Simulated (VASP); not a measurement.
# Mn3Al (Fm-3m) in VASP: single point with PBEsol

Aim: the single point of Mn3Al with PBEsol.

Program: VASP 6.6.1. These are calculated values, not measurements. Logs are shortened: lines on timing, memory, paths and dates and some standing lists are left out, and cuts for length are marked.

## Step 1: The cell of the first run

The structure is cubic, space group Fm-3m (No. 225). The conventional cell has a = 5.683 Å, b = 5.683 Å, c = 5.683 Å, α = 90.00°, β = 90.00°, γ = 90.00°. Within 3.2 Å of Mn (site symmetry -43m) lie 10 Mn at 2.46 to 2.84 Å and 4 Al at 2.46 Å. Within 3.2 Å of Mn (site symmetry m-3m) lie 8 Mn at 2.46 Å and 6 Al at 2.84 Å. Al (site symmetry m-3m) has 14 Mn at 2.46 to 2.84 Å within 3.2 Å.

## Step 2: Single point, PBEsol, collinear spin, antiferromagnetic start

File INCAR:

```
SYSTEM = Mn3Al
PREC = Accurate
ENCUT = 520
EDIFF = 1E-6
ISMEAR = 0
SIGMA = 0.1
LREAL = .False.
LASPH = .True.
NELM = 150
ALGO = Normal
ISIF = 2
LWAVE = .False.
LCHARG = .True.
ISPIN = 2
MAGMOM = -1.2 -1.2 2.44 0
LORBIT = 11
LMAXMIX = 4
GGA = PS
LELF = .True.
LVHAR = .True.
NBANDS = 33
```

File KPOINTS:

```
regular mesh
0
Gamma
  12 12 12
  0 0 0
```

File POSCAR:

```
Mn3Al
1.0
    0.0000000000      2.8417074308      2.8417074308
    2.8417074308      0.0000000000      2.8417074308
    2.8417074308      2.8417074308      0.0000000000
Mn Al
3 1
Direct
    0.7500000000      0.7500000000      0.7500000000
    0.2500000000      0.2500000000      0.2500000000
    0.0000000000      0.0000000000      0.0000000000
    0.5000000000      0.5000000000      0.5000000000
```

Potentials or basis: VASP PAW PBE potentials, release 64 (Mn_pv, Al).

The run is started by

```bash
> cat potpaw_PBE.64/Mn_pv/POTCAR potpaw_PBE.64/Al/POTCAR > POTCAR
> mpirun -np 1 vasp_std > vasp.out
```

OUTCAR:

```text
SYSTEM = Mn3Al
   PREC = Accurate
   ENCUT = 520
   EDIFF = 1E-6
   ISMEAR = 0
   LREAL = .False.
   LASPH = .True.
   NELM = 150
   ISIF = 2
   ISPIN = 2
   LORBIT = 11
   GGA = PS

 ion  position               nearest neighbor table
   1  0.750  0.750  0.750-   4 2.46   4 2.46   3 2.46   4 2.46   3 2.46   3 2.46   4 2.46   3 2.46
                             2 2.84   2 2.84   2 2.84   2 2.84   2 2.84   2 2.84
   2  0.250  0.250  0.250-   3 2.46   3 2.46   3 2.46   4 2.46   4 2.46   4 2.46   3 2.46   4 2.46
                             1 2.84   1 2.84   1 2.84   1 2.84   1 2.84   1 2.84
   3  0.000  0.000  0.000-   1 2.46   1 2.46   1 2.46   2 2.46   2 2.46   2 2.46   1 2.46   2 2.46
                             4 2.84   4 2.84   4 2.84   4 2.84   4 2.84   4 2.84
   4  0.500  0.500  0.500-   2 2.46   2 2.46   1 2.46   2 2.46   1 2.46   1 2.46   2 2.46   1 2.46
                             3 2.84   3 2.84   3 2.84   3 2.84   3 2.84   3 2.84

  LATTYP: Found a face centered cubic cell.
 ALAT       =     5.6834148616

  Lattice vectors:

 A1 = (   0.0000000000,   2.8417074308,   2.8417074308)
 A2 = (   2.8417074308,   0.0000000000,   2.8417074308)
 A3 = (   2.8417074308,   2.8417074308,   0.0000000000)

Analysis of symmetry for initial positions (statically):
=====================================================================
 Subroutine PRICEL returns:
 Original cell was already a primitive cell.

 Routine SETGRP: Setting up the symmetry group for a
 face centered cubic supercell.

 Subroutine GETGRP returns: Found 48 space group operations
 (whereof 48 operations were pure point group operations)
 out of a pool of 48 trial point group operations.

The static configuration has the point symmetry O_h .

Analysis of symmetry for dynamics (positions and initial velocities):
=====================================================================
 Subroutine PRICEL returns:
 Original cell was already a primitive cell.

 Routine SETGRP: Setting up the symmetry group for a
 face centered cubic supercell.

 Subroutine GETGRP returns: Found 48 space group operations
 (whereof 48 operations were pure point group operations)
 out of a pool of 48 trial point group operations.

The dynamic configuration has the point symmetry O_h .

Analysis of structural, dynamic, and magnetic symmetry:
=====================================================================
 Subroutine PRICEL returns:
 Original cell was already a primitive cell.

 Routine SETGRP: Setting up the symmetry group for a
 face centered cubic supercell.

 Subroutine GETGRP returns: Found 48 space group operations
 (whereof 48 operations were pure point group operations)
 out of a pool of 48 trial point group operations.

The overall configuration has the point symmetry O_h .

 Subroutine INISYM returns: Found 48 space group operations
 (whereof 48 operations are pure point group operations),
 and found     1 'primitive' translations

----------------------------------------------------------------------------------------

                                     Primitive cell

  volume of cell :      45.8953

  direct lattice vectors                    reciprocal lattice vectors
     0.000000000  2.841707431  2.841707431    -0.175950555  0.175950555  0.175950555
     2.841707431  0.000000000  2.841707431     0.175950555 -0.175950555  0.175950555
     2.841707431  2.841707431  0.000000000     0.175950555  0.175950555 -0.175950555

  length of vectors
     4.018781189  4.018781189  4.018781189     0.304755301  0.304755301  0.304755301

  position of ions in fractional coordinates (direct lattice)
     0.750000000  0.750000000  0.750000000
     0.250000000  0.250000000  0.250000000
     0.000000000  0.000000000  0.000000000
     0.500000000  0.500000000  0.500000000

  ion indices of the primitive-cell ions
   primitive index   ion index
                 1           1
                 2           2
                 3           3
                 4           4

----------------------------------------------------------------------------------------

 KPOINTS: regular mesh

Automatic generation of k-mesh.
 Grid dimensions read from file:
 generate k-points for:   12   12   12

 Generating k-lattice:

  Cartesian coordinates                     Fractional coordinates (reciprocal lattice)
    -0.014662546  0.014662546  0.014662546     0.083333333  0.000000000  0.000000000
     0.014662546 -0.014662546  0.014662546     0.000000000  0.083333333  0.000000000
     0.014662546  0.014662546 -0.014662546     0.000000000  0.000000000  0.083333333

  Length of vectors
     0.025396275  0.025396275  0.025396275

  Shift w.r.t. Gamma in fractional coordinates (k-lattice)
     0.000000000  0.000000000  0.000000000

 Subroutine IBZKPT returns following result:
 ===========================================

 Found     72 irreducible k-points:

 Following reciprocal coordinates:
            Coordinates               Weight
  0.000000  0.000000  0.000000      1.000000
  0.083333  0.000000  0.000000      8.000000
  0.166667  0.000000  0.000000      8.000000
  0.250000  0.000000  0.000000      8.000000
  0.333333  0.000000  0.000000      8.000000
  0.416667  0.000000  0.000000      8.000000
[... 16 lines left out ...]
  0.500000  0.166667  0.000000     24.000000
 -0.416667  0.166667  0.000000     24.000000
 [... further k-points ...]
   k-points           NKPTS =     72   k-points in BZ     NKDIM =     72   number of bands    NBANDS=     33
   number of dos      NEDOS =    301   number of ions     NIONS =      4
   total plane-waves  NPLWV =  27000
   dimension x,y,z NGX =    30 NGY =   30 NGZ =   30
   dimension x,y,z NGXF=    60 NGYF=   60 NGZF=   60
   ions per type =               3   1
   NGX,Y,Z   is equivalent  to a cutoff of  12.41, 12.41, 12.41 a.u.
   NGXF,Y,Z  is equivalent  to a cutoff of  24.82, 24.82, 24.82 a.u.
 SYSTEM =  Mn3Al
   PREC   = accura    normal or accurate (medium, high low for compatibility)
   ISTART =      0    job   : 0-new  1-cont  2-samecut
   ICHARG =      2    charge: 1-file 2-atom 10-const
   ISPIN  =      2    spin polarized calculation?
   LNONCOLLINEAR =      F non collinear calculations
   LSORBIT =      F    spin-orbit coupling
   LASPH  =      T    aspherical Exc in radial PAW
   ENCUT  =  520.0 eV  38.22 Ry    6.18 a.u.   7.47  7.47  7.47*2*pi/ulx,y,z
   NELM   =    150;   NELMIN=  2; NELMDL= -5     # of ELM steps
   EDIFF  = 0.1E-05   stopping-criterion for ELM
   LREAL  =      F    real-space projection
   EDIFFG = 0.1E-04   stopping-criterion for IOM
   NSW    =      0    number of steps for IOM
   IBRION =     -1    ionic relax: 0-MD 1-quasi-New 2-CG
   NFREE  =      0    steps in history (QN), initial steepest desc. (CG)
   ISIF   =      2    stress and relaxation
   ISYM   =      2    0-nonsym 1-usesym 2-fastsym
   POTIM  = 0.5000    time-step for ionic-motion
   TEBEG  =    0.0;   TEEND  =   0.0 temperature during run
   PSTRESS=    0.0 pullay stress
   NELECT =      42.0000    total number of electrons
   NUPDOWN=      -1.0000    fix difference up-down
   EMIN   =  10.00;   EMAX   =-10.00  energy-range for DOS
   EFERMI =   0.00;   METHOD = LEGACY
   ISMEAR =     0;   SIGMA  =   0.10  broadening in eV -4-tet -1-fermi 0-gaus
   EFERMI_NEDOS =   21; number of points for ismear=-14 and -15
   IALGO  =     38    algorithm
   IMIX   =      4    mixing-type and parameters
     AMIX     =   0.40;   BMIX     =  1.00
     AMIX_MAG =   1.60;   BMIX_MAG =  1.00
  volume/ion in A,a.u.               =      11.47        77.43
  Fermi-wavevector in a.u.,A,eV,Ry     =   1.589407  3.003544 34.371254  2.526216
  Thomas-Fermi vector in A             =   2.688261
   LORBIT       =     11    0 simple, 1 ext, 2 COOP (PROOUT), +10 PAW based schemes
   GGA     = PS    functional components
   LHFCALC =     F    Hartree Fock is set to
   AEXX    =    0.0000 exact exchange contribution
   IVDW    =     0    specifies the selected vdW correction
   LEPSILON=     F    determine dielectric tensor
   LRPA    =     F    only Hartree local field effects (RPA)
 spin polarized calculation
 Gauss-broadening in eV      SIGMA  =   0.10
  energy-cutoff  :      520.00
  volume of cell :       45.90
 maximum number of plane-waves:      1258
 NGX is ok and might be reduce to    30
   NGX = 15   NGY = 15   NGZ = 15

 number of electron      42.0000000 magnetization       0.0400000

 number of electron      42.0000006 magnetization      -1.1641510

 Free energy of the ion-electron system (eV)
  ---------------------------------------------------
  ext. energy  EPLUGINS =         0.00000000
  ---------------------------------------------------
  free energy    TOTEN  =       -33.43839360 eV

  energy without entropy =      -33.41034767  energy(sigma->0) =      -33.42437063

 E-fermi :  10.0503     XC(G=0): -13.2430

 val. band max:       10.0488890380   @ k =  -0.4167   0.3333   0.0000
 cond. band min:      10.0538867834   @ k =  -0.3333   0.2500   0.0833
 fundamental gap:      0.0049977454
 Fermi energy:        10.0503038694

 spin component 1

 k-point     1 :       0.0000    0.0000    0.0000
  band No.  band energies     occupation
      1     -38.3599      1.00000
      2     -38.3599      1.00000
      3     -38.3599      1.00000
      4     -37.3222      1.00000
      5     -37.3222      1.00000
      6     -37.3222      1.00000
[... 25 lines left out ...]
     32      17.3673      0.00000
     33      19.8742      0.00000

 k-point     2 :       0.0833    0.0000    0.0000
  band No.  band energies     occupation
      1     -38.3606      1.00000
      2     -38.3606      1.00000
      3     -38.3600      1.00000
      4     -37.3200      1.00000
      5     -37.3200      1.00000
      6     -37.3182      1.00000
[... 25 lines left out ...]
     32      17.9137      0.00000
     33      19.7362      0.00000
[... 754 lines left out ...]
     32      20.2961      0.00000
     33      21.4767      0.00000

 k-point    24 :      -0.4167    0.1667    0.0000
  band No.  band energies     occupation
      1     -38.3735      1.00000
      2     -38.3694      1.00000
      3     -38.3618      1.00000
      4     -37.3059      1.00000
      5     -37.2847      1.00000
      6     -37.2723      1.00000
[... 25 lines left out ...]
     32      21.4076      0.00000
     33      21.4594      0.00000

 [... further k-points ...]

 spin component 2

 k-point     1 :       0.0000    0.0000    0.0000
  band No.  band energies     occupation
      1     -38.2094      1.00000
      2     -38.2094      1.00000
      3     -38.2094      1.00000
      4     -38.0399      1.00000
      5     -38.0399      1.00000
      6     -38.0399      1.00000
[... 25 lines left out ...]
     32      17.3964      0.00000
     33      19.7289      0.00000

 k-point     2 :       0.0833    0.0000    0.0000
  band No.  band energies     occupation
      1     -38.2135      1.00000
      2     -38.2130      1.00000
      3     -38.2130      1.00000
      4     -38.0363      1.00000
      5     -38.0363      1.00000
      6     -38.0298      1.00000
[... 25 lines left out ...]
     32      17.8974      0.00000
     33      19.5793      0.00000
[... 754 lines left out ...]
     32      20.1353      0.00000
     33      21.3759      0.00000

 k-point    24 :      -0.4167    0.1667    0.0000
  band No.  band energies     occupation
      1     -38.2636      1.00000
      2     -38.2530      1.00000
      3     -38.2220      1.00000
      4     -38.0155      1.00000
      5     -37.9860      1.00000
      6     -37.9707      1.00000
[... 25 lines left out ...]
     32      21.2464      0.00000
     33      21.3708      0.00000

 [... further k-points ...]
[... 5 lines left out ...]
  --------------------------------------------------------------------------------------
  -------------------------------------------------------------------------------------
  Total       -2.2832893     -2.2832893     -2.2832893     -0.0000000     -0.0000000      0.0000000
  in kB      -79.7082803    -79.7082803    -79.7082803     -0.0000000     -0.0000000      0.0000000
  external PRESSURE =     -79.7082803 kB  Pullay stress =       0.0000000 kB

 VOLUME and BASIS-vectors are now :
 -----------------------------------------------------------------------------
  energy-cutoff  :      520.00
  volume of cell :       45.90
      direct lattice vectors                 reciprocal lattice vectors
     0.000000000  2.841707431  2.841707431    -0.175950555  0.175950555  0.175950555
     2.841707431  0.000000000  2.841707431     0.175950555 -0.175950555  0.175950555
     2.841707431  2.841707431  0.000000000     0.175950555  0.175950555 -0.175950555

 POSITION                                       TOTAL-FORCE (eV/Angst)
 -----------------------------------------------------------------------------------
      4.26256      4.26256      4.26256        -0.000000     -0.000000     -0.000000
      1.42085      1.42085      1.42085         0.000000      0.000000      0.000000
      0.00000      0.00000      0.00000        -0.000000     -0.000000     -0.000000
      2.84171      2.84171      2.84171        -0.000000     -0.000000     -0.000000
 -----------------------------------------------------------------------------------
    total drift:                                0.000000     -0.000000      0.000000

  FREE ENERGIE OF THE ION-ELECTRON SYSTEM (eV)
  ---------------------------------------------------
  free  energy   TOTEN  =       -33.4383935952 eV

  energy  without entropy=      -33.4103476723  energy(sigma->0) =      -33.42437063

 total charge

# of ion       s       p       d       tot
------------------------------------------
    1        0.369   6.367   5.201  11.937
    2        0.369   6.367   5.201  11.937
    3        0.405   6.394   5.066  11.865
    4        0.418   0.458   0.000   0.875
--------------------------------------------------
tot          1.560  19.586  15.467  36.613

 magnetization (x)

# of ion       s       p       d       tot
------------------------------------------
    1       -0.003  -0.005  -0.688  -0.696
    2       -0.003  -0.005  -0.688  -0.696
    3        0.010   0.012   0.217   0.239
    4        0.003   0.005   0.000   0.007
--------------------------------------------------
tot          0.007   0.006  -1.159  -1.146
```

Wall time 2.9 min (1 thread of Intel Xeon 6975P-C (Granite Rapids), shared host); peak memory 0.29 GiB.

What came out:

| Item | Value |
| --- | --- |
| Free energy | -33.4384 eV |
| Pressure | -8.0 GPa |
| Net moment | -1.16 μB per cell |
| Site moments | Mn -0.70, +0.24 (each value once); Al +0.01 μB |
| Valence electrons inside the program's atomic spheres | Mn 11.94, 11.87 (each value once); Al 0.88 |

Levels at points of the mesh, in eV from the Fermi level:
Spin up:
```
           k point  band 17  band 18  band 19  band 20  band 21  band 22  band 23  band 24  band 25  band 26
(0.00, 0.00, 0.00)    -2.19    -2.19     0.49     0.49     0.73     0.73     0.73     1.24     1.24     6.49
(0.50, 0.00, 0.00)    -1.53    -1.53    -0.52    -0.52    -0.46     0.50     0.50     0.77     0.77     1.22
(0.50, 0.50, 0.00)    -1.25    -1.25    -1.25    -0.18    -0.18     0.38     0.39     0.68     1.02     1.02
```
Spin down:
```
           k point  band 18  band 19  band 20  band 21  band 22  band 23  band 24  band 25  band 26  band 27
(0.00, 0.00, 0.00)    -2.07     0.05     0.05     0.05     0.36     0.36     0.73     0.73     6.47     6.47
(0.50, 0.00, 0.00)    -1.92    -1.13    -1.13    -1.04     0.27     0.27     0.53     0.53     0.96     5.45
(0.50, 0.50, 0.00)    -1.58    -1.19    -0.58    -0.58    -0.10     0.27     0.36     0.68     0.72     0.72
```

Caveat: the pressure is far from zero, so the cell isn’t at rest at this level; the potentials were made for another functional, which shifts forces and pressure.
